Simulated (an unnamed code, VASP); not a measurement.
**Ga48O73 (start site: O_i (6-fold void)) in two plane-wave programs**

Aim: how closely do two programs agree when they are given the same cell, functional and k mesh? The structure shown is the end of the unnamed-code relaxation below.

Method: plane waves, with VASP 6.6.1 beside it; r2SCAN, in the unnamed code.

## Step 1: Set-up

The cell holds 121 atoms: 48 Ga and 73 O. Cell: a = 12.253 Å, b = 9.117 Å, c = 11.616 Å, α = 90.0°, β = 103.8°, γ = 90.0°. It derives from Ga2O3 (Ga2O3 (C2/m)). Nearest the centre at fractional (0.678, 0.667, 0.380): O121 at 1.07 Å, Ga40 at 1.69 Å, Ga24 at 1.69 Å, O80 at 1.96 Å, O104 at 1.96 Å, O98 at 2.09 Å, Ga36 at 2.57 Å, O108 at 2.75 Å. The cell carries charge −2.

## Step 2: unnamed code: relaxation, r2SCAN

The unnamed code runs on its PAW soft_1 files.

This run makes the geometry at which the two programs are then compared.

input.yaml reads:

```yaml
crystal:
  lattice:
    - [12.25319083, 0.0, -0.00523009]
    - [0.0, 3.03896096, 0.0]
    - [-1.38346229, 0.0, 5.64095242]
  atoms:
    - { symbol: Ga, position: [0.34129147, 0.0, 0.68554557] }
    - { symbol: Ga, position: [0.84129147, 0.5, 0.68554557] }
    - { symbol: Ga, position: [0.15870853, 0.5, 0.31445443] }
    - { symbol: Ga, position: [0.65870853, 0.0, 0.31445443] }
    - { symbol: Ga, position: [0.4094761, 0.5, 0.2051927] }
    - { symbol: Ga, position: [0.9094761, 0.0, 0.2051927] }
    - { symbol: Ga, position: [0.0905239, 0.0, 0.7948073] }
    - { symbol: Ga, position: [0.5905239, 0.5, 0.7948073] }
    - { symbol: O, position: [0.003746, 0.5, 0.74380369] }
    - { symbol: O, position: [0.503746, 0.0, 0.74380369] }
    - { symbol: O, position: [0.496254, 0.0, 0.25619631] }
    - { symbol: O, position: [0.996254, 0.5, 0.25619631] }
    - { symbol: O, position: [0.32666853, 0.5, 0.43647625] }
    - { symbol: O, position: [0.82666853, 0.0, 0.43647625] }
    - { symbol: O, position: [0.17333147, 0.0, 0.56352375] }
    - { symbol: O, position: [0.67333147, 0.5, 0.56352375] }
    - { symbol: O, position: [0.16419004, 0.0, 0.10911846] }
    - { symbol: O, position: [0.66419004, 0.5, 0.10911846] }
    - { symbol: O, position: [0.33580996, 0.5, 0.89088154] }
    - { symbol: O, position: [0.83580996, 0.0, 0.89088154] }
  supercell: [1, 3, 2]
  defects:
    - { interstitial: { symbol: O, position: [0.677995, 0.666667, 0.38046] } }
total_charge: -2
basis:
  ecutwfc: 500
  xc_grid: 2
hamiltonian:
  xc: r2scan
  pseudopotentials: { kind: paw, paw: { folder: soft_1 } }
kpoints:
  mp_grid: { grid: [1, 1, 1], shift: [0.25, 0.25, 0.25] }
scf:
  occupations: { method: fixed }
  max_iter: 60
output:
  forces: true
  charged_corrections:
    epsilon: [4.07, 4.18, 4.18]
    static_epsilon: [[11.02, 0.0, -0.83], [0.0, 10.83, 0.0], [-0.83, 0.0, 13.62]]
relax:
  f_tol: 0.02
  max_steps: 80
  random_displacement: { amplitude: 0.05, seed: 2058 }
checkpoint:
  write: "../qm2.relax.run"
  compress: false
  write_wavefunctions: true
  write_every: 100000
```

Started as:

```
$ dft run input.yaml --threads 32 --pin off --max-ram 56524MiB --backend cuda --events-out ev --progress --plain --runs-dir out --max-vram 78GiB
```

Numbers of over 12 decimals in the logs are rounded to 6 here.

Output:

```text
Engine: dft, aarch64-unknown-linux-gnu
Pseudopotentials: kind: paw
Pseudopotential: Ga, paw, valence charge 13, recommended cutoff 500 eV (meta_gga), soft_1/Ga.paw
Pseudopotential: O, paw, valence charge 6, recommended cutoff 500 eV (meta_gga), soft_1/O.paw
Functional definition: r2SCAN
  parameter k0 = 0.174
  parameter k1 = 0.065
  parameter a1 = 4.9479
  exchange = r2scan_x(k0 = k0, k1 = k1, a1 = a1)
  correlation = r2scan_c
[...]
Crystal: 121 atoms, lattice volume = 1260.180 Å³
Basis set: ecut = 500 eV, 32007 PW (Γ), exchange–correlation on 180×144×180 points (8 copies of the dense FFT grid, shifted against one another)
Bands: 653, of which v1, the nominal top of the filled ones, is band 532 counted from 1 (531 counted from 0)
Symmetry: 1 space group operations
k-points: 1
Non-local potential: Ga, projectors of the file, l = 0: 2, l = 1: 2, l = 2: 3, l = 3: 1
Non-local potential: O, projectors of the file, l = 0: 2, l = 1: 2, l = 2: 1
PAW form: soft (Blöchl's): semilocal exchange-correlation on the pseudo side does not see the compensation charge
PAW frozen core: Ga, regenerated for the run's functional (the file was generated under x = pbe(κ = 0.804, μ = 0.219515), c = pbe(β = 0.066725))
PAW frozen core: O, regenerated for the run's functional (the file was generated under x = pbe(κ = 0.804, μ = 0.219515), c = pbe(β = 0.066725))
PAW one-centre angular grid: Ga, 590 points (default); XC on 160 Gauss nodes
PAW one-centre angular grid: O, 302 points (default); XC on 160 Gauss nodes
Initial density: superposition of atomic densities (chi_scale 0.1, normalization cell, long waves kept (reshape's long-wave potential 0.37 eV rms))
Initial wavefunctions: pseudopotential atomic-orbital guess
[...]
Functional: x = r2scan, c = r2scan; τ floored in thin density (d = 2e-4 eV/Å³)
SCF iter   1: F=—  HF=-223489.118153 eV  |F-HF|=—  |Δ(HF+E_count)|=         —  Δρ=1.26e-1  dr2=1.01e2  dr2_τ=8.09e0  ethr=3.10e-3  ⟨swp⟩=4.0  Hψ=1732  notcnv=0  defer=117
preconditioner: auto → Resta (q_TF=auto, 2.652 Å⁻¹)  ε∞=4.0  [insulator: Δε(μ)=0.497 eV  Ē_g=19.792 eV  n_scr=386 (ndim 8)  ℏωp=34.1 eV  f_vac=0.000  ε∞_Penn≈4.0]
SCF iter   2: F=—  HF=-223474.693740 eV  |F-HF|=—  |Δ(HF+E_count)|=    1.44e1  Δρ=6.61e-2  dr2=3.48e1  dr2_τ=1.85e0  ethr=3.10e-3  ⟨swp⟩=2.0  Hψ=1241  notcnv=0  defer=117
[...]
SCF iter  15: F=-223469.284172 eV  HF=-223469.284173 eV  |F-HF|=1.09e-6  |Δ(HF+E_count)|=   2.15e-6  Δρ=8.51e-6  dr2=1.26e-6  dr2_τ=7.35e-8  ethr=9.40e-10  ⟨swp⟩=2.0  Hψ=1653  notcnv=0
SCF 1 converged in 15 iterations: F = -223469.284172 eV  dr2 = 1.26e-6
  greatest PAW one-centre occupation: 0.997 electrons in one spin orbital (limit 2), on the Ga atom at site 82 (counted from 0), in its partial waves of l = 2
relax step   1: F+E_penalty+E_count = -223469.28417200 eV  Δ(F+E_penalty+E_count) = +0.000e0 eV  max|allowed force component| = 5.777e0 eV/Å  Δτ_max = 0.0000 Å  (15 SCF iters, dr2 threshold 1.00e-5 eV, accepted)
[...]
relax step   2: F+E_penalty+E_count = -223474.60135021 eV  Δ(F+E_penalty+E_count) = -5.317e0 eV  max|allowed force component| = 3.891e0 eV/Å  Δτ_max = 0.1963 Å  (10 SCF iters, dr2 threshold 1.00e-4 eV, accepted)
[...]
relax step   3: F+E_penalty+E_count = -223477.01909893 eV  Δ(F+E_penalty+E_count) = -2.418e0 eV  max|allowed force component| = 2.097e0 eV/Å  Δτ_max = 0.1961 Å  (6 SCF iters, dr2 threshold 1.00e-4 eV, accepted)
[...]
relax step   4: F+E_penalty+E_count = -223477.73405355 eV  Δ(F+E_penalty+E_count) = -7.150e-1 eV  max|allowed force component| = 1.132e0 eV/Å  Δτ_max = 0.2000 Å  (6 SCF iters, dr2 threshold 1.00e-4 eV, accepted)
[...]
SCF 5 converged in 6 iterations: F = -223478.086653 eV  dr2 = 4.62e-5
[...]
SCF 6 converged in 8 iterations: F = -223478.274955 eV  dr2 = 1.68e-6
[...]
SCF 7 converged in 8 iterations: F = -223478.443100 eV  dr2 = 1.38e-6
[...]
SCF 8 converged in 6 iterations: F = -223478.518519 eV  dr2 = 1.96e-5
[...]
SCF 9 converged in 8 iterations: F = -223478.519916 eV  dr2 = 1.95e-8
[...]
SCF 10 converged in 8 iterations: F = -223478.520365 eV  dr2 = 1.10e-8
[...]
SCF 11 converged in 2 iterations: F = -223478.520365 eV  dr2 = 2.57e-9
[...]
- { symbol: Ga, position: [0.649592, 0.327054, 0.666370] }
    - { symbol: Ga, position: [0.407423, 0.499377, 0.604254] }
    - { symbol: Ga, position: [0.904214, 0.334645, 0.602688] }
    - { symbol: Ga, position: [0.088119, 0.334734, 0.900215] }
    - { symbol: Ga, position: [0.585513, 0.500030, 0.899073] }
    - { symbol: O, position: [0.000277181, 0.499617, 0.870956] }
    - { symbol: O, position: [0.497646, 0.333399, 0.875138] }
    - { symbol: O, position: [0.486252, 0.328254, 0.638129] }
    - { symbol: O, position: [0.984312, 0.504887, 0.625269] }
    - { symbol: O, position: [0.319791, 0.501128, 0.717366] }
    - { symbol: O, position: [0.822859, 0.330701, 0.719802] }
    - { symbol: O, position: [0.166618, 0.335548, 0.781036] }
    - { symbol: O, position: [0.670751, 0.495469, 0.789120] }
    - { symbol: O, position: [0.161240, 0.333122, 0.556335] }
    - { symbol: O, position: [0.640269, 0.484523, 0.568106] }
    - { symbol: O, position: [0.332307, 0.500796, 0.945695] }
    - { symbol: O, position: [0.837218, 0.331872, 0.946332] }
    - { symbol: Ga, position: [0.345228, 0.666655, 0.345830] }
    - { symbol: Ga, position: [0.849652, 0.836301, 0.333978] }
    - { symbol: Ga, position: [0.162236, 0.831316, 0.160558] }
    - { symbol: Ga, position: [0.662085, 0.666659, 0.155631] }
    - { symbol: Ga, position: [0.411048, 0.832393, 0.102045] }
    - { symbol: Ga, position: [0.913470, 0.666652, 0.095697] }
    - { symbol: Ga, position: [0.072194, 0.666660, 0.395078] }
    - { symbol: Ga, position: [0.610883, 0.819992, 0.406922] }
    - { symbol: O, position: [0.011812, 0.850016, 0.349681] }
    - { symbol: O, position: [0.505628, 0.666647, 0.370891] }
    - { symbol: O, position: [0.498502, 0.666661, 0.126014] }
    - { symbol: O, position: [0.999476, 0.833549, 0.118973] }
    - { symbol: O, position: [0.329636, 0.832081, 0.218161] }
    - { symbol: O, position: [0.828532, 0.666647, 0.206844] }
    - { symbol: O, position: [0.173541, 0.666657, 0.282908] }
    - { symbol: O, position: [0.680289, 0.836181, 0.276853] }
    - { symbol: O, position: [0.165455, 0.666647, 0.053149] }
    - { symbol: O, position: [0.663691, 0.834644, 0.053244] }
    - { symbol: O, position: [0.337374, 0.835238, 0.446218] }
    - { symbol: O, position: [0.908532, 0.666686, 0.426267] }
    - { symbol: Ga, position: [0.335759, 0.666653, 0.840466] }
    - { symbol: Ga, position: [0.836577, 0.833641, 0.840123] }
    - { symbol: Ga, position: [0.147859, 0.830486, 0.654800] }
    - { symbol: Ga, position: [0.654668, 0.666643, 0.651162] }
    - { symbol: Ga, position: [0.407388, 0.833926, 0.604252] }
    - { symbol: Ga, position: [0.881002, 0.666647, 0.578272] }
    - { symbol: Ga, position: [0.085940, 0.666651, 0.897334] }
    - { symbol: Ga, position: [0.585509, 0.833277, 0.899063] }
[...]
- { symbol: O, position: [0.818837, 0.666631, 0.716189] }
    - { symbol: O, position: [0.167316, 0.666664, 0.780355] }
    - { symbol: O, position: [0.670757, 0.837892, 0.789124] }
    - { symbol: O, position: [0.155727, 0.666655, 0.550728] }
    - { symbol: O, position: [0.640371, 0.848767, 0.568113] }
    - { symbol: O, position: [0.332303, 0.832517, 0.945694] }
    - { symbol: O, position: [0.834758, 0.666658, 0.942130] }
    - { symbol: O, position: [0.728659, 0.666609, 0.469766] }
```

Run time: 15 s. Hardware: 1 × NVIDIA GB200 (shared by up to 2 runs) with 32 threads of Arm Neoverse V2, shared host; peak memory 2.5 GiB.

## Step 3: VASP: single point, r2SCAN

The same cell, functional and mesh now go to VASP, with its own data sets.

Lines of VASP's logs that name or quote its potential files are left out.

INCAR reads:

```
SYSTEM = Ga48O73
PREC = Accurate
ENCUT = 580
EDIFF = 1E-06
NELM = 120
ISMEAR = 0
SIGMA = 0.01
LREAL = Auto
ALGO = Normal
METAGGA = R2SCAN
LASPH = .TRUE.
NELECT = 1064
NBANDS = 624
LORBIT = 11
LWAVE = .FALSE.
LCHARG = .FALSE.
ISIF = 2
ISYM = 0
GGA_COMPAT = .FALSE.
EFERMI = MIDGAP
LMIXTAU = .TRUE.
NCORE = 4
```

POSCAR reads:

```
Ga48O73
1.0
   12.2531908300      0.0000000000     -0.0052300900
    0.0000000000      9.1168828800      0.0000000000
   -2.7669245800      0.0000000000     11.2819048400
Ga O
48 73
Direct
    0.3526200000      0.9976100000      0.3423400000
    0.8448200000      0.1666600000      0.3423000000
[... 1 atom line left out ...]
    0.6601200000      0.9995800000      0.1589700000
[... 7 atom lines left out ...]
    0.6495900000      0.0062400000      0.6663700000
[... 1 atom line left out ...]
    0.9042200000      0.9986700000      0.6026900000
[... 3 atom lines left out ...]
    0.8496400000      0.4970300000      0.3339900000
[... 1 atom line left out ...]
    0.6601300000      0.3337300000      0.1589700000
    0.4110500000      0.5009200000      0.1020500000
[... 2 atom lines left out ...]
    0.6108600000      0.5132800000      0.4069200000
[... 3 atom lines left out ...]
    0.6495900000      0.3270500000      0.6663700000
[... 1 atom line left out ...]
    0.9042100000      0.3346500000      0.6026900000
[... 2 atom lines left out ...]
    0.3452300000      0.6666500000      0.3458300000
    0.8496500000      0.8363000000      0.3339800000
[... 1 atom line left out ...]
    0.6620900000      0.6666600000      0.1556300000
    0.4110500000      0.8323900000      0.1020500000
[... 2 atom lines left out ...]
    0.6108800000      0.8199900000      0.4069200000
[... 3 atom lines left out ...]
    0.6546700000      0.6666400000      0.6511600000
[... 1 atom line left out ...]
    0.8810000000      0.6666500000      0.5782700000
[... 3 atom lines left out ...]
    0.5136300000      0.9931100000      0.3712900000
    0.4969500000      0.9994870000      0.1249600000
[... 2 atom lines left out ...]
    0.8300500000      0.0039900000      0.2151200000
[... 5 atom lines left out ...]
    0.8362000000      0.9975300000      0.4429700000
[... 12 atom lines left out ...]
    0.0117900000      0.4833000000      0.3496800000
    0.5136300000      0.3401700000      0.3712700000
    0.4969600000      0.3338300000      0.1249400000
[... 1 atom line left out ...]
    0.3296400000      0.5011900000      0.2181500000
    0.8300500000      0.3292900000      0.2151300000
[... 1 atom line left out ...]
    0.6802800000      0.4971600000      0.2768500000
[... 1 atom line left out ...]
    0.6637000000      0.4986600000      0.0532500000
    0.3374000000      0.4980700000      0.4462200000
    0.8362100000      0.3358000000      0.4429700000
[... 3 atom lines left out ...]
    0.9843100000      0.5048900000      0.6252700000
[... 5 atom lines left out ...]
    0.6402700000      0.4845200000      0.5681100000
[... 2 atom lines left out ...]
    0.0118100000      0.8500200000      0.3496800000
    0.5056300000      0.6666500000      0.3708900000
    0.4985000000      0.6666600000      0.1260100000
[... 1 atom line left out ...]
    0.3296400000      0.8320800000      0.2181600000
    0.8285300000      0.6666500000      0.2068400000
[... 1 atom line left out ...]
    0.6802900000      0.8361800000      0.2768500000
[... 1 atom line left out ...]
    0.6636900000      0.8346400000      0.0532400000
    0.3373700000      0.8352400000      0.4462200000
    0.9085300000      0.6666900000      0.4262700000
[... 2 atom lines left out ...]
    0.4915100000      0.6666700000      0.6356300000
    0.9843100000      0.8284200000      0.6252900000
[... 1 atom line left out ...]
    0.8188400000      0.6666300000      0.7161900000
[... 3 atom lines left out ...]
    0.6403700000      0.8487700000      0.5681100000
[... 2 atom lines left out ...]
    0.7286600000      0.6666100000      0.4697700000
```

KPOINTS reads:

```
Points of the shifted mesh
1
Reciprocal
 0.2500000000  0.2500000000  0.2500000000 1
```

The projector-augmented-wave data sets are Ga_d and O (PBE family, release 64).

Started as:

```
$ mpirun -np 16 vasp_std
```

Output:

```text
[banner, memory and clock lines left out]
running   16 mpi-ranks, on    1 nodes
[...]
|                                                                             |
|               ----> ADVICE to this user running VASP <----                  |
|                                                                             |
|     You enforced a specific xc type in the INCAR file but a different       |
|     [... a line on the potential file left out ...]
|     I HOPE YOU KNOW WHAT YOU ARE DOING!                                     |
|                                                                             |

 LDA part: xc-table for (None), standard interpolation
 POSCAR, INCAR and KPOINTS ok, starting setup
[...]
entering main loop
       N       E                     dE             d eps       ncg     rms          rms(c)
DAV:   1     0.262402895243E+05    0.26240E+05   -0.37857E+05  1248   0.344E+03
DAV:   2     0.535083839018E+04   -0.20889E+05   -0.19818E+05  1248   0.103E+03
DAV:   3    -0.668136210029E+03   -0.60190E+04   -0.56858E+04  1544   0.382E+02
DAV:   4    -0.147905378506E+04   -0.81092E+03   -0.79267E+03  1472   0.145E+02
DAV:   5    -0.155054052710E+04   -0.71487E+02   -0.70912E+02  1840   0.452E+01BRMIX: very serious problems
 the old and the new charge density differ
 old charge density:  1062.00000 new 1064.00003
    0.569E+01
DAV:   6    -0.134219351217E+04    0.20835E+03   -0.29831E+02  2072   0.605E+01    0.161E+01
DAV:   7    -0.125325042977E+04    0.88943E+02   -0.68590E+01  1448   0.160E+01    0.125E+01
DAV:   8    -0.134712609685E+04   -0.93876E+02   -0.49951E+01  1448   0.374E+01    0.622E+00
DAV:   9    -0.122240908183E+04    0.12472E+03   -0.17564E+01  1360   0.208E+01    0.415E+00
[...]
DAV:  28    -0.122217361854E+04   -0.65545E-05   -0.10015E-06   728   0.634E-03    0.508E-03
DAV:  29    -0.122217362522E+04   -0.66802E-05   -0.98727E-07   720   0.847E-03    0.270E-03
DAV:  30    -0.122217362453E+04    0.69168E-06   -0.13520E-06   696   0.132E-02
   1 F= -.12221736E+04 E0= -.12221736E+04  d E =0.000000E+00
```

Parts of OUTCAR (step 3):

```text
  FREE ENERGIE OF THE ION-ELECTRON SYSTEM (eV)
  ---------------------------------------------------
  free  energy   TOTEN  =     -1222.1736245267 eV

  energy  without entropy=    -1222.1736245267  energy(sigma->0) =    -1222.17362453
```

The cell is charged against a uniform background.

The run ends at a pressure of 5.50 GPa, with forces up to 0.11 eV/Å.

## Step 4: Comparison

Known differences besides the potentials themselves: VASP keeps PBE cores, the unnamed code makes them for the functional; fixed occupations in the unnamed code, narrow Gaussian smearing in VASP; the cutoff is 500 eV in the unnamed code and 580 eV in VASP (PREC = Accurate, projectors in real space). Total energies have different zeros and are not compared.

The two programs side by side:

| quantity | unnamed code | VASP | difference |
| --- | --- | --- | --- |
| gap on the k mesh (eV) | 2.736 | 2.706 | +0.029 |

Forces on 7 of the 121 atoms, those with the largest forces and the largest differences (eV/Å; atoms numbered as in POSCAR):

| atom | unnamed code x, y, z | VASP x, y, z |
| --- | --- | --- |
| O73 | 0.001, 0.001, 0.000 | -0.074, 0.010, -0.079 |
| O85 | 0.002, 0.001, 0.002 | -0.096, -0.003, -0.035 |
| O88 | 0.005, -0.001, 0.002 | 0.069, 0.070, 0.034 |
| O97 | 0.001, -0.001, -0.001 | -0.071, -0.008, -0.079 |
| O109 | 0.002, -0.002, 0.002 | -0.096, 0.001, -0.035 |
| O111 | -0.002, 0.000, 0.003 | 0.094, 0.001, 0.053 |
| O112 | 0.005, 0.001, 0.002 | 0.067, -0.069, 0.034 |

The forces differ by 39 meV/Å r.m.s., where the r.m.s. force is 0.003 eV/Å in the unnamed code and 0.039 eV/Å in VASP: the atoms lie near their places of rest in the unnamed code, so a percentage would say little (all taken over all components). A gap on the mesh is an upper bound, since the band edges may lie between its points. The cell carries a charge of -2 e against a uniform background, so its pressure also hangs on how the neutralising background is counted, and in a defect's cell a gap may be the spacing between its levels.

## Step 5: Summary of results

| Quantity | Value |
| --- | --- |
| r.m.s. force difference (single point, r2SCAN) | 39 meV/Å |

**Reading.** The r.m.s. force difference is 39 meV/Å (single point, r2SCAN), beyond the 12 meV/Å picked in this series as the mark of a large difference. What causes the difference of the single point, r2SCAN pair stays open here. How closely two codes agree says nothing of how well the functional describes the real material.

[Lines on the potential files, build, host, timing and source positions are cut from VASP's logs without a mark.]

[Logs are printed without paths, hosts, clocks, repeated set-up lines and the standing remarks that a program may print on its own settings, such as how far it seeks lower states.]

[Hosts, paths, dates, database ids (printed as entryN), source tags and the programs' standing remarks are cut or masked in the printed files.]

[VASP runs that did not converge can be left out without a line of their own.]
